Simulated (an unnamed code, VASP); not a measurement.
## Cross-check of LiBr between VASP and the unnamed code

Aim: how closely do two programs agree when they are given the same cell, functional and k mesh? The cell is taken from a series of runs on this material, whose earlier steps may have relaxed, scaled, displaced or heated it; both programs get it as it stands.

Method: plane waves, with VASP 6.6.1 beside it; PBE, in the unnamed code.

## 1. The structure

Symmetry: Fm-3m, No. 225, cubic system. Conventional cell: a = 5.511 Å, b = 5.511 Å, c = 5.511 Å, α = 90.00°, β = 90.00°, γ = 90.00°. Li has 6 Br at 2.76 Å nearest. Nearest to Br lie 6 Li at 2.76 Å. Farther neighbours and most contacts between anions are not listed.

Structure file:

```xyz
2
Lattice="0.0000 2.7556 2.7556 2.7556 0.0000 2.7556 2.7556 2.7556 0.0000" Properties=species:S:1:pos:R:3 pbc="T T T"
Li    0.0000    0.0000    0.0000
Br    2.7556    2.7556    2.7556
```

## 2. VASP: relaxation of cell and atoms, PBE

The relaxed volume is the usual yardstick between codes: in a stiff, nearly cubic crystal its relative difference is about their pressure difference at one cell divided by the bulk modulus.

Lines of VASP's logs that name or quote its potential files are left out.

Input file INCAR:

```
SYSTEM = LiBr
  PREC = Accurate
  ENCUT = 600
  EDIFF = 1E-6
  ISMEAR = 0
  SIGMA = 0.01
  LREAL = .FALSE.
  LASPH = .TRUE.
  NELM = 60
  ALGO = Normal
  ISIF = 3
  LWAVE = .FALSE.
  LCHARG = .FALSE.
  GGA = PE
  IBRION = 2
  NSW = 80
  EDIFFG = -0.001
```

Input file POSCAR:

```
LiBr
1.0
    0.0000000000      2.7556115910      2.7556115910
    2.7556115910      0.0000000000      2.7556115910
    2.7556115910      2.7556115910      0.0000000000
Li Br
1 1
Direct
    0.0000000000      0.0000000000      0.0000000000
    0.5000000000      0.5000000000      0.5000000000
```

Input file KPOINTS:

```
regular mesh
0
G
  6 6 6
  0 0 0
```

Potentials, in the order of the species: Li_sv and Br (PBE family, release 64).

On the command line:

```
> mpirun -np 1 vasp_std > vasp.out
```

Numbers of over 12 decimals in the logs are rounded to 6 here.

What it wrote:

```text
[banner, memory and clock lines left out]
POSCAR found type information on POSCAR LiBr
 POSCAR found :  2 types and       2 ions
 LDA part: xc-table for (Slater+PW92), standard interpolation
 POSCAR, INCAR and KPOINTS ok, starting setup
 FFT: planning ... GRIDC
 FFT: planning ... GRID_SOFT
 FFT: planning ... GRID
 WAVECAR not read
 entering main loop
N       E                     dE             d eps       ncg     rms          rms(c)
DAV:   1     0.455474517233E+02    0.45547E+02   -0.41834E+03   288   0.110E+03
DAV:   2    -0.395822469485E+01   -0.49506E+02   -0.47481E+02   375   0.158E+02
DAV:   3    -0.657276973307E+01   -0.26145E+01   -0.26109E+01   335   0.435E+01
DAV:   4    -0.667137376377E+01   -0.98604E-01   -0.98483E-01   446   0.747E+00
DAV:   5    -0.667236436638E+01   -0.99060E-03   -0.99057E-03   351   0.830E-01    0.194E+00
DAV:   6    -0.663858582875E+01    0.33779E-01   -0.75292E-02   370   0.159E+00    0.119E+00
DAV:   7    -0.664093559029E+01   -0.23498E-02   -0.45279E-02   385   0.137E+00    0.437E-01
DAV:   8    -0.664347546132E+01   -0.25399E-02   -0.52971E-03   316   0.599E-01    0.650E-02
DAV:   9    -0.664348030348E+01   -0.48422E-05   -0.12631E-04   385   0.109E-01    0.279E-02
DAV:  10    -0.664351000253E+01   -0.29699E-04   -0.59854E-05   305   0.675E-02    0.950E-03
DAV:  11    -0.664351440843E+01   -0.44059E-05   -0.30854E-06   456   0.150E-02    0.416E-03
DAV:  12    -0.664351512058E+01   -0.71216E-06   -0.25657E-07   238   0.462E-03
   1 F= -.66435151E+01 E0= -.66435151E+01  d E =-.664352E+01
[...]
2 F= -.66435278E+01 E0= -.66435278E+01  d E =-.126803E-04
[...]
3 F= -.66435244E+01 E0= -.66435244E+01  d E =-.924999E-05
       N       E                     dE             d eps       ncg     rms          rms(c)
DAV:   1    -0.664364970168E+01   -0.12503E-03   -0.22187E-03   288   0.323E-01    0.573E-02
DAV:   2    -0.664355716615E+01    0.92536E-04   -0.22179E-04   355   0.103E-01    0.262E-02
DAV:   3    -0.664353766560E+01    0.19501E-04   -0.69688E-05   291   0.486E-02    0.114E-02
DAV:   4    -0.664353537257E+01    0.22930E-05   -0.15404E-06   273   0.112E-02    0.317E-03
DAV:   5    -0.664353457756E+01    0.79502E-06   -0.22169E-07   160   0.432E-03
   4 F= -.66435346E+01 E0= -.66435346E+01  d E =-.194570E-04
[... lines that VASP prints between these steps are left out, but for these:]
 ZBRENT: can't locate minimum, use default step
 ZBRENT: interpolating
 reached required accuracy - stopping structural energy minimisation
```

Hardware: 1 MPI rank of an x86-64 processor (model not recorded), shared host.

Parts of OUTCAR (step 2):

```text
 ion  position               nearest neighbor table
   1  0.000  0.000  0.000-
   2  0.500  0.500  0.500-

----------------------------------------------------------------------------------------

  volume of cell :      41.8489

  direct lattice vectors                    reciprocal lattice vectors
     0.000000000  2.755611591  2.755611591    -0.181447923  0.181447923  0.181447923
     2.755611591  0.000000000  2.755611591     0.181447923 -0.181447923  0.181447923
     2.755611591  2.755611591  0.000000000     0.181447923  0.181447923 -0.181447923

 Following reciprocal coordinates:
            Coordinates               Weight
  0.000000  0.000000  0.000000      1.000000
  0.166667  0.000000  0.000000      8.000000
  0.333333  0.000000  0.000000      8.000000
  0.500000  0.000000  0.000000      4.000000
  0.166667  0.166667  0.000000      6.000000
  0.333333  0.166667  0.000000     24.000000
  0.500000  0.166667  0.000000     24.000000
 -0.333333  0.166667  0.000000     24.000000
 -0.166667  0.166667  0.000000     12.000000
  0.333333  0.333333  0.000000      6.000000
  0.500000  0.333333  0.000000     24.000000
 -0.333333  0.333333  0.000000     12.000000
  0.500000  0.500000  0.000000      3.000000
  0.500000  0.333333  0.166667     24.000000
 -0.333333  0.333333  0.166667     24.000000
 -0.333333  0.500000  0.166667     12.000000
   k-points           NKPTS =     16   k-points in BZ     NKDIM =     16   number of bands    NBANDS=      9
   number of dos      NEDOS =    301   number of ions     NIONS =      2
   total plane-waves  NPLWV =  32768
   dimension x,y,z NGX =    32 NGY =   32 NGZ =   32
   dimension x,y,z NGXF=    64 NGYF=   64 NGZF=   64
   ions per type =               1   1
   NGX,Y,Z   is equivalent  to a cutoff of  13.65, 13.65, 13.65 a.u.
   NGXF,Y,Z  is equivalent  to a cutoff of  27.30, 27.30, 27.30 a.u.
 SYSTEM =  LiBr
   PREC   = accura    normal or accurate (medium, high low for compatibility)
   ISTART =      0    job   : 0-new  1-cont  2-samecut
[...]
-----------------------------------------------------------------------------------
      0.00000      0.00000      0.00000        -0.000000      0.000000      0.000000
      2.75171      2.75171      2.75171         0.000000      0.000000     -0.000000
 -----------------------------------------------------------------------------------
    total drift:                                0.000000     -0.000000      0.000000

  FREE ENERGIE OF THE ION-ELECTRON SYSTEM (eV)
  ---------------------------------------------------
  free  energy   TOTEN  =        -6.6435243706 eV

  energy  without entropy=       -6.6435243706  energy(sigma->0) =       -6.64352437

--------------------------------------- Ionic step        4  -------------------------------------------

 number of electron      10.0000007 magnetization

 Free energy of the ion-electron system (eV)
  ---------------------------------------------------
  PAW double counting   =       468.17715828     -478.09193783
  entropy T*S    EENTRO =        -0.00000000
  ext. energy  EPLUGINS =         0.00000000
  ---------------------------------------------------
  free energy    TOTEN  =        -6.64353458 eV

  energy without entropy =       -6.64353458  energy(sigma->0) =       -6.64353458

 E-fermi :   0.3912

 val. band max:        0.2922750210   @ k =   0.0000   0.0000   0.0000
 cond. band min:       5.2273257986   @ k =   0.0000   0.0000   0.0000
 fundamental gap:      4.9350507776
 Fermi energy:         0.3912017987

 k-point     1 :       0.0000    0.0000    0.0000
  band No.  band energies     occupation
      1     -44.1163      2.00000
      2     -13.1294      2.00000
      3       0.2923      2.00000
      4       0.2923      2.00000
      5       0.2923      2.00000
      6       5.2273      0.00000
      7      10.7900      0.00000
      8      10.7900      0.00000
      9      10.7900      0.00000

 k-point     2 :       0.1667    0.0000    0.0000
  band No.  band energies     occupation
      1     -44.1160      2.00000
      2     -13.0211      2.00000
      3      -0.6404      2.00000
      4       0.2215      2.00000
      5       0.2215      2.00000
      6       6.0040      0.00000
      7       9.8585      0.00000
      8      10.2473      0.00000
      9      10.2473      0.00000

 k-point     3 :       0.3333    0.0000    0.0000
  band No.  band energies     occupation
      1     -44.1155      2.00000
      2     -12.7882      2.00000
      3      -2.0028      2.00000
      4       0.0917      2.00000
      5       0.0917      2.00000
      6       6.1560      0.00000
      7       8.8873      0.00000
      8       8.8873      0.00000
      9      10.7971      0.00000

------------------------ aborting loop because EDIFF is reached ----------------------------------------

  FORCE on cell =-STRESS in cart. coord.  units (eV):
  Direction    XX          YY          ZZ          XY          YZ          ZX
  --------------------------------------------------------------------------------------
  augment    12.95359    12.95359    12.95359     0.00006     0.00006     0.00006
  -------------------------------------------------------------------------------------
  Total        0.0009942      0.0009942      0.0009942     -0.0000000     -0.0000000      0.0000000
  in kB        0.0381643      0.0381643      0.0381643     -0.0000000     -0.0000000      0.0000000
  external PRESSURE =       0.0381643 kB  Pullay stress =       0.0000000 kB

 VOLUME and BASIS-vectors are now :
 -----------------------------------------------------------------------------
  energy-cutoff  :      600.00
  volume of cell :       41.74
      direct lattice vectors                 reciprocal lattice vectors
     0.000000000  2.753202736  2.753202736    -0.181606677  0.181606677  0.181606677
     2.753202736  0.000000000  2.753202736     0.181606677 -0.181606677  0.181606677
     2.753202736  2.753202736  0.000000000     0.181606677  0.181606677 -0.181606677

 POSITION                                       TOTAL-FORCE (eV/Angst)
 -----------------------------------------------------------------------------------
      0.00000      0.00000      0.00000         0.000000      0.000000     -0.000000
      2.75320      2.75320      2.75320        -0.000000     -0.000000      0.000000
 -----------------------------------------------------------------------------------
    total drift:                                0.000000     -0.000000      0.000000

  FREE ENERGIE OF THE ION-ELECTRON SYSTEM (eV)
  ---------------------------------------------------
  free  energy   TOTEN  =        -6.6435345776 eV

  energy  without entropy=       -6.6435345776  energy(sigma->0) =       -6.64353458

 reached required accuracy - stopping structural energy minimisation

[... 13 further parts left out ...]
```

CONTCAR:

```
LiBr
   1.00000000000000
     0.0000000000000000    2.7532027359896722    2.7532027359896722
     2.7532027359896722    0.0000000000000000    2.7532027359896722
     2.7532027359896722    2.7532027359896722    0.0000000000000000
  Li              Br
     1     1
Direct
     0.0000000000000000    0.0000000000000000    0.0000000000000000
     0.5000000000000000    0.5000000000000000    0.5000000000000000
```

(Continued in part 2 of 2.)

[Lines on the potential files, build, host, timing and source positions are cut from VASP's logs without a mark.]

[Logs are printed without paths, hosts, clocks, repeated set-up lines and the standing remarks that a program may print on its own settings, such as how far it seeks lower states.]

[Hosts, paths, dates, database ids (printed as entryN), source tags and the programs' standing remarks are cut or masked in the printed files.]

[VASP runs that did not converge can be left out without a line of their own.]
